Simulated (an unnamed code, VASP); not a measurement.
# CsSrF3 in two plane-wave programs, part 2 of 3

Aim: how closely do two programs agree when they are given the same cell, functional and k mesh? The cell is taken from a series of runs on this material, whose earlier steps may have relaxed, scaled, displaced or heated it; both programs get it as it stands.

VASP 6.6.1 and the unnamed code.

So far: The starting structure; VASP: zone-centre phonons, PBEsol.

**2. VASP: zone-centre phonons, PBEsol (continued)**

Level of this step: PBEsol; plane waves and PAW (Cs_sv, Sr_sv, F) (VASP).

OUTCAR, selected parts (step 2):

```text
ion  position               nearest neighbor table
   1  0.000  0.000  0.000-   2 4.06   2 4.06   2 4.06   2 4.06   2 4.06   2 4.06   2 4.06   2 4.06

  LATTYP: Found a simple cubic cell.
 ALAT       =     4.6893390374

 Subroutine GETGRP returns: Found 48 space group operations
 (whereof 48 operations were pure point group operations)

The static configuration has the point symmetry O_h .

 Found     20 irreducible k-points:

   k-points           NKPTS =     20   k-points in BZ     NKDIM =     20   number of bands    NBANDS=     26

   dimension x,y,z NGX =    40 NGY =   40 NGZ =   40
   dimension x,y,z NGXF=    80 NGYF=   80 NGZF=   80

   ENCUT  =  600.0 eV  44.10 Ry    6.64 a.u.   9.37  9.37  9.37*2*pi/ulx,y,z

   NELECT =      40.0000    total number of electrons

 k-points in reciprocal lattice and weights: Automatic mesh
   0.00000000  0.00000000  0.00000000       0.005
   0.16666667  0.00000000  0.00000000       0.028
   0.33333333  0.00000000  0.00000000       0.028
   0.50000000  0.00000000  0.00000000       0.014
   0.16666667  0.16666667  0.00000000       0.056
   0.33333333  0.16666667  0.00000000       0.111
   0.50000000  0.16666667  0.00000000       0.056
   0.33333333  0.33333333  0.00000000       0.056
   0.50000000  0.33333333  0.00000000       0.056
[...]
0.50000000  0.50000000  0.33333333       0.028
   0.50000000  0.50000000  0.50000000       0.005

 average (electrostatic) potential at core
       1 -49.3847       2 -37.2572       3 -77.3045       4 -77.3045       5 -77.3045

  Total        1.0623130      1.0623130      1.0623130      0.0000000      0.0000000     -0.0000000
  in kB       16.5054813     16.5054813     16.5054813      0.0000000      0.0000000     -0.0000000
  external PRESSURE =      16.5054813 kB  Pullay stress =       0.0000000 kB

  energy-cutoff  :      600.00
  volume of cell :      103.12
      direct lattice vectors                 reciprocal lattice vectors
     4.689339037  0.000000000  0.000000000     0.213249670  0.000000000  0.000000000
     0.000000000  4.689339037  0.000000000     0.000000000  0.213249670  0.000000000
     0.000000000  0.000000000  4.689339037     0.000000000  0.000000000  0.213249670

 POSITION                                       TOTAL-FORCE (eV/Angst)
 -----------------------------------------------------------------------------------
      0.00000      0.00000      0.00000         0.000000      0.000000      0.000000
      2.34467      2.34467      2.34467         0.000000      0.000000      0.000000
      0.00000      2.34467      2.34467         0.000000      0.000000      0.000000
      2.34467      0.00000      2.34467         0.000000      0.000000      0.000000
      2.34467      2.34467      0.00000         0.000000      0.000000      0.000000
 -----------------------------------------------------------------------------------
[...]
2     0.00000    -1.71193    -0.00000
    3    -0.00000     0.00000    -1.03341
 ion    5
    1    -1.03341    -0.00000    -0.00000
    2     0.00000    -1.03341    -0.00000
    3    -0.00000     0.00000    -1.71193

 Eigenvectors and eigenvalues of the dynamical matrix
 ----------------------------------------------------

   1 f  =   11.591457 THz    72.831275 2PiTHz  386.649403 cm-1    47.938395 meV
             X         Y         Z           dx          dy          dz
      0.000000  0.000000  0.000000    -0.000020    0.004342    0.000000
      2.344670  2.344670  2.344670    -0.001710    0.380045   -0.000000
      0.000000  2.344670  2.344670     0.004150    0.045837   -0.000000
      2.344670  0.000000  2.344670    -0.000206   -0.922673   -0.000000
      2.344670  2.344670  0.000000    -0.000206    0.045837   -0.000000

   2 f  =   11.591457 THz    72.831275 2PiTHz  386.649403 cm-1    47.938395 meV
             X         Y         Z           dx          dy          dz
      0.000000  0.000000  0.000000     0.000000   -0.000000   -0.004342
      2.344670  2.344670  2.344670     0.000000   -0.000000   -0.380049
      0.000000  2.344670  2.344670    -0.000000   -0.000000   -0.045838
      2.344670  0.000000  2.344670     0.000000    0.000000   -0.045838
      2.344670  2.344670  0.000000     0.000000   -0.000000    0.922682

   3 f  =   11.591457 THz    72.831275 2PiTHz  386.649403 cm-1    47.938395 meV
             X         Y         Z           dx          dy          dz
      0.000000  0.000000  0.000000    -0.004342   -0.000020   -0.000000
      2.344670  2.344670  2.344670    -0.380045   -0.001710   -0.000000
      0.000000  2.344670  2.344670     0.922673   -0.000206    0.000000
      2.344670  0.000000  2.344670    -0.045837    0.004150    0.000000
      2.344670  2.344670  0.000000    -0.045837   -0.000206    0.000000

   4 f  =    3.350963 THz    21.054719 2PiTHz  111.776080 cm-1    13.858461 meV
             X         Y         Z           dx          dy          dz
      0.000000  0.000000  0.000000     0.004505   -0.032720    0.282560
      2.344670  2.344670  2.344670    -0.010507    0.076309   -0.658980
      0.000000  2.344670  2.344670    -0.003579   -0.053194    0.459371
      2.344670  0.000000  2.344670     0.007324    0.025992    0.459371
      2.344670  2.344670  0.000000     0.007324   -0.053194   -0.224459

   5 f  =    3.350963 THz    21.054719 2PiTHz  111.776080 cm-1    13.858461 meV
             X         Y         Z           dx          dy          dz
      0.000000  0.000000  0.000000    -0.281546   -0.040781   -0.000233
      2.344670  2.344670  2.344670     0.656615    0.095109    0.000544
      0.000000  2.344670  2.344670     0.223654   -0.066300   -0.000379
      2.344670  0.000000  2.344670    -0.457722    0.032396   -0.000379
      2.344670  2.344670  0.000000    -0.457722   -0.066300    0.000185

   6 f  =    3.350963 THz    21.054719 2PiTHz  111.776080 cm-1    13.858461 meV
             X         Y         Z           dx          dy          dz
      0.000000  0.000000  0.000000    -0.040532    0.279638    0.033028
      2.344670  2.344670  2.344670     0.094528   -0.652166   -0.077027
      0.000000  2.344670  2.344670     0.032198    0.454620    0.053695
      2.344670  0.000000  2.344670    -0.065895   -0.222138    0.053695
      2.344670  2.344670  0.000000    -0.065895    0.454620   -0.026237

   7 f  =    1.659406 THz    10.426355 2PiTHz   55.351825 cm-1     6.862749 meV
             X         Y         Z           dx          dy          dz
      0.000000  0.000000  0.000000     0.000000   -0.000000    0.000000
      2.344670  2.344670  2.344670    -0.000000    0.000000    0.000000
      0.000000  2.344670  2.344670    -0.000000   -0.693778   -0.129494
      2.344670  0.000000  2.344670    -0.043637    0.000000    0.129494
      2.344670  2.344670  0.000000     0.043637    0.693778    0.000000

   8 f  =    1.659406 THz    10.426355 2PiTHz   55.351825 cm-1     6.862749 meV
             X         Y         Z           dx          dy          dz
      0.000000  0.000000  0.000000    -0.000000   -0.000000   -0.000000
      2.344670  2.344670  2.344670     0.000000    0.000000   -0.000000
      0.000000  2.344670  2.344670     0.000000   -0.084487    0.229018
      2.344670  0.000000  2.344670     0.663636    0.000000   -0.229018
      2.344670  2.344670  0.000000    -0.663636    0.084487   -0.000000

   9 f  =    1.659406 THz    10.426355 2PiTHz   55.351825 cm-1     6.862749 meV
             X         Y         Z           dx          dy          dz
      0.000000  0.000000  0.000000     0.000000    0.000000   -0.000000
      2.344670  2.344670  2.344670    -0.000000   -0.000000   -0.000000
      0.000000  2.344670  2.344670    -0.000000    0.107400   -0.656340
      2.344670  0.000000  2.344670     0.240173   -0.000000    0.656340
      2.344670  2.344670  0.000000    -0.240173   -0.107400   -0.000000

  10 f  =    1.154007 THz     7.250838 2PiTHz   38.493520 cm-1     4.772586 meV
             X         Y         Z           dx          dy          dz
      0.000000  0.000000  0.000000    -0.593443    0.009313   -0.001990
      2.344670  2.344670  2.344670     0.361492   -0.005673    0.001212
      0.000000  2.344670  2.344670     0.194727   -0.007680    0.001641
      2.344670  0.000000  2.344670     0.489374   -0.003056    0.001641
      2.344670  2.344670  0.000000     0.489374   -0.007680    0.000653

  11 f  =    1.154007 THz     7.250838 2PiTHz   38.493520 cm-1     4.772586 meV
             X         Y         Z           dx          dy          dz
      0.000000  0.000000  0.000000     0.008292    0.566297    0.177492
      2.344670  2.344670  2.344670    -0.005051   -0.344957   -0.108118
      0.000000  2.344670  2.344670    -0.002721   -0.466989   -0.146366
      2.344670  0.000000  2.344670    -0.006838   -0.185820   -0.146366
      2.344670  2.344670  0.000000    -0.006838   -0.466989   -0.058241

  12 f  =    1.154007 THz     7.250838 2PiTHz   38.493520 cm-1     4.772586 meV
             X         Y         Z           dx          dy          dz
      0.000000  0.000000  0.000000     0.004684    0.177441   -0.566355
      2.344670  2.344670  2.344670    -0.002853   -0.108087    0.344991
      0.000000  2.344670  2.344670    -0.001537   -0.146324    0.467036
      2.344670  0.000000  2.344670    -0.003863   -0.058224    0.467036
      2.344670  2.344670  0.000000    -0.003863   -0.146324    0.185839

  13 f/i=    0.118186 THz     0.742584 2PiTHz    3.942258 cm-1     0.488777 meV
             X         Y         Z           dx          dy          dz
      0.000000  0.000000  0.000000     0.011612    0.093330   -0.746953
      2.344670  2.344670  2.344670     0.008229    0.066142   -0.529360
      0.000000  2.344670  2.344670     0.003767    0.026135   -0.209170
      2.344670  0.000000  2.344670     0.003252    0.030280   -0.209170
      2.344670  2.344670  0.000000     0.003252    0.026135   -0.242339

  14 f/i=    0.118186 THz     0.742584 2PiTHz    3.942258 cm-1     0.488777 meV
             X         Y         Z           dx          dy          dz
      0.000000  0.000000  0.000000     0.752759   -0.003551    0.011258
      2.344670  2.344670  2.344670     0.533474   -0.002517    0.007979
      0.000000  2.344670  2.344670     0.244222   -0.000995    0.003153
      2.344670  0.000000  2.344670     0.210796   -0.001152    0.003153
      2.344670  2.344670  0.000000     0.210796   -0.000995    0.003653

  15 f/i=    0.118186 THz     0.742584 2PiTHz    3.942258 cm-1     0.488777 meV
             X         Y         Z           dx          dy          dz
      0.000000  0.000000  0.000000     0.002128    0.747035    0.093374
      2.344670  2.344670  2.344670     0.001508    0.529418    0.066173
      0.000000  2.344670  2.344670     0.000690    0.209193    0.026148
      2.344670  0.000000  2.344670     0.000596    0.242365    0.026148
      2.344670  2.344670  0.000000     0.000596    0.209193    0.030294

 MACROSCOPIC STATIC DIELECTRIC TENSOR IONIC CONTRIBUTION
 ------------------------------------------------------
          33.765430     0.000000    -0.000000
           0.000000    33.765430     0.000000
          -0.000000     0.000000    33.765430
 ------------------------------------------------------

 ELASTIC MODULI CONTR FROM IONIC RELAXATION (kBar)
 Direction    XX          YY          ZZ          XY          YZ          ZX
 --------------------------------------------------------------------------------
 XX           0.0000      0.0000      0.0000      0.0000      0.0000      0.0000
 YY           0.0000      0.0000      0.0000      0.0000      0.0000      0.0000
 ZZ           0.0000      0.0000      0.0000      0.0000      0.0000      0.0000
 XY           0.0000      0.0000      0.0000      0.0000      0.0000      0.0000
 YZ           0.0000      0.0000      0.0000      0.0000      0.0000      0.0000
 ZX           0.0000      0.0000      0.0000      0.0000      0.0000      0.0000
 --------------------------------------------------------------------------------

 PIEZOELECTRIC TENSOR IONIC CONTR  for field in x, y, z        (C/m^2)
          XX          YY          ZZ          XY          YZ          ZX
  --------------------------------------------------------------------------------
  x     0.00000     0.00000     0.00000     0.00000     0.00000     0.00000
  y     0.00000     0.00000     0.00000     0.00000     0.00000     0.00000
  z     0.00000     0.00000     0.00000     0.00000     0.00000     0.00000
```

[end of part 2 of 3]

[Lines on the potential files, build, host, timing and source positions are cut from VASP's logs without a mark.]

[Logs are printed without paths, hosts, clocks, repeated set-up lines and the standing remarks that a program may print on its own settings, such as how far it seeks lower states.]

[Hosts, paths, dates, database ids (printed as entryN), source tags and the programs' standing remarks are cut or masked in the printed files.]

[VASP runs that did not converge can be left out without a line of their own.]
